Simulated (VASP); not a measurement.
# Li8LaNb7O23 (a cell with a defect) in VASP: single point with PBE

Aim: the single point of Li8LaNb7O23 (a cell with a defect) with PBE.

Program: VASP 6.6.1. These are calculated values, not measurements. Logs are shortened: lines on timing, memory, paths and dates and some standing lists are left out, and cuts for length are marked.

## Step 1: The cell of the first run

The cell holds a defect, 39 atoms: a = 5.550 Å, b = 11.101 Å, c = 11.101 Å, α = 55.75°, β = 55.75°, γ = 55.75°.

## Step 2: Single point, PBE

Input file INCAR:

```
PREC = Accurate
ENCUT = 520
EDIFF = 1E-7
ISMEAR = -1
SIGMA = 0.01
LREAL = Auto
LASPH = True
NELM = 80
ALGO = Normal
ISIF = 2
LWAVE = False
LCHARG = True
GGA = PE
LELF = True
LVHAR = True
NBANDS = 157
```

Input file KPOINTS:

```
Automatic mesh
0
Gamma
  2 2 2
  0.5 0.5 0.5
```

Input file POSCAR:

```
Li8LaNb7O23
1.0
    2.5949501352      1.4981951591      4.6722232478
   -5.1899002704      2.9963903182      9.3444464955
    0.0000000000     -5.9927806363      9.3444464955
Li Nb O La
8 7 23 1
Direct
    0.7202064539      0.3558967122      0.3589398325
    0.1761107220      0.1145374772      0.1375837026
    0.7100180750      0.3621256078      0.8608286385
    0.2327658597      0.1099010027      0.6071246862
    0.7221343632      0.8518906238      0.3713774104
    0.2185966756      0.6068991722      0.1143678851
    0.7747933054      0.8185741319      0.8518645022
    0.2042874752      0.6042239581      0.6104293607
    0.9831754888      0.4955544928      0.5076495662
    0.5022024196      0.2473742815      0.2493168979
    0.9973763465      0.4973954804      1.0057615704
    0.9957160811      1.0070492080      0.5019852400
    0.5045222910      0.7443311505      0.2542497455
    0.9807078298      0.9859126375      1.0174703946
    0.5004239198      0.7490391426      0.7518097083
    0.2735100788      0.3224653683      0.4416862943
    0.6410941315      0.4431613677      0.1399230159
    0.8709174418      0.1412547963      0.3262260423
    0.4177456884      0.0621672776      0.3774261424
    0.8096442477      0.1931704535      0.0671134374
    0.1410568444      0.3894364531      0.1969767142
    0.2871079303      0.3140674205      0.9629871057
    0.6227498411      0.4513768388      0.6302205549
    1.0277000040      0.1347649096      0.8162482308
    0.8381362899      0.1909597365      0.5448404888
    0.0862593079      0.4198564405      0.6828930377
    0.2807466914      0.8324778995      0.4273411158
    0.6047139608      0.9704264018      0.0909093233
    0.8728528666      0.6571369649      0.3124286237
    0.3821640582      0.5751859484      0.3810550709
    0.7809956942      0.6922761882      0.0689770020
    0.1347455076      0.8948572314      0.1861078710
    0.2877342275      0.8154691675      0.9505478654
    0.6447604269      0.9445059798      0.6505193191
    0.8957778217      0.6340867885      0.8206948327
    0.3898302973      0.5720013536      0.8888277619
    0.7596730071      0.7074132703      0.5674086426
    0.1333421430      0.8933533841      0.7015444687
    0.4742405935      0.2244471750      0.7681917666
```

Potentials or basis: VASP PAW PBE potentials, release 64 (Li_sv, Nb_sv, O, La).

On the command line:

```console
cat potpaw_PBE.64/Li_sv/POTCAR potpaw_PBE.64/Nb_sv/POTCAR potpaw_PBE.64/O/POTCAR potpaw_PBE.64/La/POTCAR > POTCAR
mpirun -np 1 vasp_std > vasp.out
```

OUTCAR:

```text
PREC = Accurate
   ENCUT = 520
   EDIFF = 1E-7
   ISMEAR = -1
   LREAL = Auto
   LASPH = True
   NELM = 80
   ISIF = 2
   GGA = PE

 ion  position               nearest neighbor table
   1  0.720  0.356  0.359-  25 1.99  21 2.08  30 2.13  18 2.21  17 2.26  16 2.28
   2  0.176  0.115  0.138-  18 1.87  28 1.94  22 2.10  20 2.13
   3  0.710  0.362  0.861-  26 2.03  36 2.05  20 2.12  22 2.19  24 2.27
   4  0.233  0.110  0.607-  24 2.04  16 2.06  34 2.09  25 2.21  38 2.28
   5  0.722  0.852  0.371-  37 1.89  19 1.98  32 2.13  29 2.18  27 2.27
   6  0.219  0.607  0.114-  29 2.06  17 2.06  33 2.07  21 2.26
   7  0.775  0.819  0.852-  35 1.94  38 2.00  31 2.00  34 2.15  11 2.78
   8  0.204  0.604  0.610-  23 2.01  35 2.06  26 2.08  37 2.27  27 2.27
   9  0.983  0.496  0.508-  23 1.84  16 1.90  26 1.92  29 2.04  30 2.23  37 2.25
  10  0.502  0.247  0.249-  19 1.87  21 1.89  20 1.92  18 2.10  16 2.15  17 2.16
  11  0.997  0.497  0.006-  22 1.87  17 1.87  35 1.92  31 2.11  21 2.13  36 2.18   7 2.78
  12  0.996  0.007  0.502-  18 1.90  34 1.90  25 1.94  27 1.96  38 2.18  19 2.19
  13  0.505  0.744  0.254-  30 1.83  31 1.92  32 2.01  29 2.02  27 2.06  28 2.28
  14  0.981  0.986  0.017-  28 1.84  24 1.86  33 1.89  32 1.99  20 2.21
  15  0.500  0.749  0.752-  37 1.86  36 1.87  38 1.90  35 2.16  33 2.17  34 2.19
  16  0.274  0.322  0.442-   9 1.90   4 2.06  10 2.15   1 2.28
  17  0.641  0.443  0.140-  11 1.87   6 2.06  10 2.16   1 2.26
  18  0.871  0.141  0.326-   2 1.87  12 1.90  10 2.10   1 2.21
  19  0.418  0.062  0.377-  10 1.87   5 1.98  12 2.19
  20  0.810  0.193  0.067-  10 1.92   3 2.12   2 2.13  14 2.21
  21  0.141  0.389  0.197-  10 1.89   1 2.08  11 2.13   6 2.26
  22  0.287  0.314  0.963-  11 1.87   2 2.10   3 2.19  39 2.34
  23  0.623  0.451  0.630-   9 1.84   8 2.01  39 2.44
  24  0.028  0.135  0.816-  14 1.86   4 2.04   3 2.27
  25  0.838  0.191  0.545-  12 1.94   1 1.99   4 2.21  39 2.22
  26  0.086  0.420  0.683-   9 1.92   3 2.03   8 2.08  39 2.23
  27  0.281  0.832  0.427-  12 1.96  13 2.06   5 2.27   8 2.27
  28  0.605  0.970  0.091-  14 1.84   2 1.94  13 2.28
  29  0.873  0.657  0.312-  13 2.02   9 2.04   6 2.06   5 2.18
  30  0.382  0.575  0.381-  13 1.83   1 2.13   9 2.23
  31  0.781  0.692  0.069-  13 1.92   7 2.00  11 2.11
  32  0.135  0.895  0.186-  14 1.99  13 2.01   5 2.13
  33  0.288  0.815  0.951-  14 1.89   6 2.07  15 2.17
  34  0.645  0.945  0.651-  12 1.90   4 2.09   7 2.15  15 2.19
  35  0.896  0.634  0.821-  11 1.92   7 1.94   8 2.06  15 2.16
  36  0.390  0.572  0.889-  15 1.87   3 2.05  11 2.18
  37  0.760  0.707  0.567-  15 1.86   5 1.89   9 2.25   8 2.27
  38  0.133  0.893  0.702-  15 1.90   7 2.00  12 2.18   4 2.28
  39  0.474  0.224  0.768-  25 2.22  26 2.23  22 2.34  23 2.44

  LATTYP: Found a base centered monoclinic cell.
 ALAT       =    15.1977748150
 B/A-ratio  =     0.6829815988
 C/A-ratio  =     0.3652177897
 COS(beta)  =    -0.0918250334

  Lattice vectors:

 A1 = (   7.7848504056,  -1.4981951591,  -4.6722232477)
 A2 = (   2.5949501352,   7.4909757954,  -4.6722232477)
 A3 = (   2.5949501352,   1.4981951591,   4.6722232478)

Analysis of symmetry for initial positions (statically):
=====================================================================
 Subroutine PRICEL returns:
 Original cell was already a primitive cell.

 Routine SETGRP: Setting up the symmetry group for a
 base centered monoclinic supercell.

 Subroutine GETGRP returns: Found  1 space group operations
 (whereof  1 operations were pure point group operations)
 out of a pool of  4 trial point group operations.

The static configuration has the point symmetry C_1 .

Analysis of symmetry for dynamics (positions and initial velocities):
=====================================================================
 Subroutine PRICEL returns:
 Original cell was already a primitive cell.

 Routine SETGRP: Setting up the symmetry group for a
 base centered monoclinic supercell.

 Subroutine GETGRP returns: Found  1 space group operations
 (whereof  1 operations were pure point group operations)
 out of a pool of  4 trial point group operations.

The dynamic configuration has the point symmetry C_1 .

 Subroutine INISYM returns: Found  1 space group operations
 (whereof  1 operations are pure point group operations),
 and found     1 'primitive' translations

----------------------------------------------------------------------------------------

[... 92 lines left out ...]
                38          38
                39          39

----------------------------------------------------------------------------------------

 KPOINTS: Automatic mesh

Automatic generation of k-mesh.
 Grid dimensions read from file:
 generate k-points for:    2    2    2

 Generating k-lattice:

  Cartesian coordinates                     Fractional coordinates (reciprocal lattice)
     0.096340965  0.055622482  0.035671811     0.500000000  0.000000000  0.000000000
    -0.048170482  0.027811241  0.017835906     0.000000000  0.500000000  0.000000000
    -0.000000000 -0.055622482  0.017835906     0.000000000  0.000000000  0.500000000

  Length of vectors
     0.116824313  0.058412157  0.058412157

  Shift w.r.t. Gamma in fractional coordinates (k-lattice)
     0.500000000  0.500000000  0.500000000

 Subroutine IBZKPT returns following result:
 ===========================================

 Found      4 irreducible k-points:

 Following reciprocal coordinates:
            Coordinates               Weight
  0.250000  0.250000  0.250000      2.000000
 -0.250000  0.250000  0.250000      2.000000
  0.250000 -0.250000  0.250000      2.000000
 -0.250000 -0.250000  0.250000      2.000000
   k-points           NKPTS =      4   k-points in BZ     NKDIM =      4   number of bands    NBANDS=    157
   number of dos      NEDOS =    301   number of ions     NIONS =     39
   total plane-waves  NPLWV = 296352
   dimension x,y,z NGX =    42 NGY =   84 NGZ =   84
   dimension x,y,z NGXF=    84 NGYF=  168 NGZF=  168
   ions per type =               8   7  23   1
   NGX,Y,Z   is equivalent  to a cutoff of  12.58, 12.58, 12.58 a.u.
   NGXF,Y,Z  is equivalent  to a cutoff of  25.16, 25.16, 25.16 a.u.
 SYSTEM =  unknown system
   PREC   = accura    normal or accurate (medium, high low for compatibility)
   ISTART =      0    job   : 0-new  1-cont  2-samecut
   ICHARG =      2    charge: 1-file 2-atom 10-const
   ISPIN  =      1    spin polarized calculation?
   LNONCOLLINEAR =      F non collinear calculations
   LSORBIT =      F    spin-orbit coupling
   LASPH  =      T    aspherical Exc in radial PAW
   ENCUT  =  520.0 eV  38.22 Ry    6.18 a.u.  10.32 20.64 20.64*2*pi/ulx,y,z
   NELM   =     80;   NELMIN=  2; NELMDL= -5     # of ELM steps
   EDIFF  = 0.1E-06   stopping-criterion for ELM
   LREAL  =      T    real-space projection
   EDIFFG = 0.1E-05   stopping-criterion for IOM
   NSW    =      0    number of steps for IOM
   IBRION =     -1    ionic relax: 0-MD 1-quasi-New 2-CG
   NFREE  =      0    steps in history (QN), initial steepest desc. (CG)
   ISIF   =      2    stress and relaxation
   ISYM   =      2    0-nonsym 1-usesym 2-fastsym
   POTIM  = 0.5000    time-step for ionic-motion
   TEBEG  =    0.0;   TEEND  =   0.0 temperature during run
   PSTRESS=    0.0 pullay stress
   NELECT =     264.0000    total number of electrons
   NUPDOWN=      -1.0000    fix difference up-down
   EMIN   =  10.00;   EMAX   =-10.00  energy-range for DOS
   EFERMI =   0.00;   METHOD = LEGACY
   ISMEAR =    -1;   SIGMA  =   0.01  broadening in eV -4-tet -1-fermi 0-gaus
   EFERMI_NEDOS =   21; number of points for ismear=-14 and -15
   IALGO  =     38    algorithm
   IMIX   =      4    mixing-type and parameters
     AMIX     =   0.40;   BMIX     =  1.00
     AMIX_MAG =   1.60;   BMIX_MAG =  1.00
  volume/ion in A,a.u.               =      11.18        75.43
  Fermi-wavevector in a.u.,A,eV,Ry     =   1.385050  2.617365 26.100913  1.918363
  Thomas-Fermi vector in A             =   2.509496
   LORBIT       =      0    0 simple, 1 ext, 2 COOP (PROOUT), +10 PAW based schemes
   GGA     = PE    functional components
   LHFCALC =     F    Hartree Fock is set to
   AEXX    =    0.0000 exact exchange contribution
   IVDW    =     0    specifies the selected vdW correction
   LEPSILON=     F    determine dielectric tensor
   LRPA    =     F    only Hartree local field effects (RPA)
 non-spin polarized calculation
  energy-cutoff  :      520.00
  volume of cell :      435.95
 maximum number of plane-waves:     11751
 NGX is ok and might be reduce to    42
   NGX = 21   NGY = 41   NGZ = 41

 number of electron     264.0000003 magnetization

 Free energy of the ion-electron system (eV)
  ---------------------------------------------------
  ext. energy  EPLUGINS =         0.00000000
  ---------------------------------------------------
  free energy    TOTEN  =      -307.13823503 eV

  energy without entropy =     -307.13823503  energy(sigma->0) =     -307.13823503

 E-fermi :   4.0324     XC(G=0): -10.5859

 val. band max:        3.6517902693   @ k =   0.2500   0.2500   0.2500
 cond. band min:       7.1082584723   @ k =  -0.2500   0.2500   0.2500
 fundamental gap:      3.4564682030
 Fermi energy:         4.0323777125

 k-point     1 :       0.2500    0.2500    0.2500
  band No.  band energies     occupation
      1     -50.7598      2.00000
      2     -50.7515      2.00000
      3     -50.7072      2.00000
      4     -50.6629      2.00000
      5     -50.6608      2.00000
      6     -50.5655      2.00000
[... 577 lines left out ...]
    143       8.0551      0.00000
    144       8.2501      0.00000
 [bands above 144 left out]

------------------------ aborting loop because EDIFF is reached ----------------------------------------

  FORCE on cell =-STRESS in cart. coord.  units (eV):
  Direction    XX          YY          ZZ          XY          YZ          ZX
  --------------------------------------------------------------------------------------
  -------------------------------------------------------------------------------------
  Total        4.8005493      6.4328492      4.1780992      1.0544836      2.7002206     -1.4294272
  in kB       17.6428719     23.6418642     15.3552574      3.8754145      9.9237905     -5.2533992
  external PRESSURE =      18.8799978 kB  Pullay stress =       0.0000000 kB

 VOLUME and BASIS-vectors are now :
 -----------------------------------------------------------------------------
  energy-cutoff  :      520.00
  volume of cell :      435.95
      direct lattice vectors                 reciprocal lattice vectors
     2.594950135  1.498195159  4.672223248     0.192681930  0.111244964  0.071343623
    -5.189900270  2.996390318  9.344446495    -0.096340965  0.055622482  0.035671811
     0.000000000 -5.992780636  9.344446495    -0.000000000 -0.111244964  0.035671811

 POSITION                                       TOTAL-FORCE (eV/Angst)
 -----------------------------------------------------------------------------------
      0.02183     -0.00563     10.04472        -0.005560     -0.004407     -0.001928
     -0.13744     -0.21746      3.17876        -0.002975      0.019618     -0.003309
     -0.03693     -3.00994     14.74519         0.003857     -0.002019     -0.013118
      0.03364     -2.96033      7.78774        -0.006097     -0.003866     -0.014447
     -2.54732      1.40891     14.80474        -0.000846     -0.000831     -0.015080
     -2.58250      1.46063      7.76117        -0.002483      0.000611     -0.004814
[... 31 lines left out ...]
     -4.29040     -1.32759     15.52644        -0.008524     -0.005577     -0.023841
      0.06577     -3.22057     11.49142        -0.057478      0.039804     -0.040014
 -----------------------------------------------------------------------------------
    total drift:                               -0.003491      0.015524      0.001480

  FREE ENERGIE OF THE ION-ELECTRON SYSTEM (eV)
  ---------------------------------------------------
  free  energy   TOTEN  =      -307.1382350304 eV

  energy  without entropy=     -307.1382350304  energy(sigma->0) =     -307.13823503
```

Wall time 36 min (1 thread of Intel Xeon 8259CL, shared host); peak memory 0.75 GiB.

What came out:

```yaml
Free_energy: -307.1382 eV
Largest_force: 0.081 eV/Å
Band_gap_on_the_k_mesh: 3.46 eV
```

Forces in eV/Å, atoms in the order of the input:
```
Li  -0.006 -0.004 -0.002
Li  -0.003  0.020 -0.003
Li   0.004 -0.002 -0.013
Li  -0.006 -0.004 -0.014
Li  -0.001 -0.001 -0.015
Li  -0.002  0.001 -0.005
Li  -0.017 -0.001  0.008
Li  -0.003  0.006  0.002
Nb  -0.041  0.005 -0.018
Nb  -0.014 -0.009  0.027
Nb   0.008  0.015  0.000
Nb  -0.045  0.041 -0.008
Nb  -0.011 -0.029  0.013
Nb   0.017 -0.035  0.004
Nb   0.040  0.041  0.004
O    0.020  0.018  0.012
O    0.001 -0.003 -0.041
O    0.004 -0.036 -0.009
O   -0.017 -0.015 -0.028
O    0.013 -0.004  0.038
O    0.004  0.014 -0.007
O    0.040 -0.018  0.032
O    0.002 -0.016 -0.028
O   -0.013  0.040  0.028
O    0.022 -0.024  0.052
O    0.042  0.008  0.028
O    0.024 -0.009  0.027
O   -0.004  0.002 -0.060
O    0.016 -0.028 -0.009
O   -0.010  0.013 -0.026
O   -0.004  0.012  0.059
O    0.030  0.006 -0.016
O    0.006 -0.016  0.038
O    0.040  0.017 -0.009
O   -0.024 -0.019 -0.007
O   -0.040 -0.011 -0.021
O   -0.005 -0.007  0.032
O   -0.009 -0.006 -0.024
La  -0.057  0.040 -0.040
```

Caveat: the k points lie up to 0.57 Å⁻¹ apart; the cutoff is under 1.25 times the usual one of these potentials, so pressure, stress and relaxed cells hold a basis-set (Pulay) error; spin-orbit coupling is left out, which moves the levels of the heavy elements.
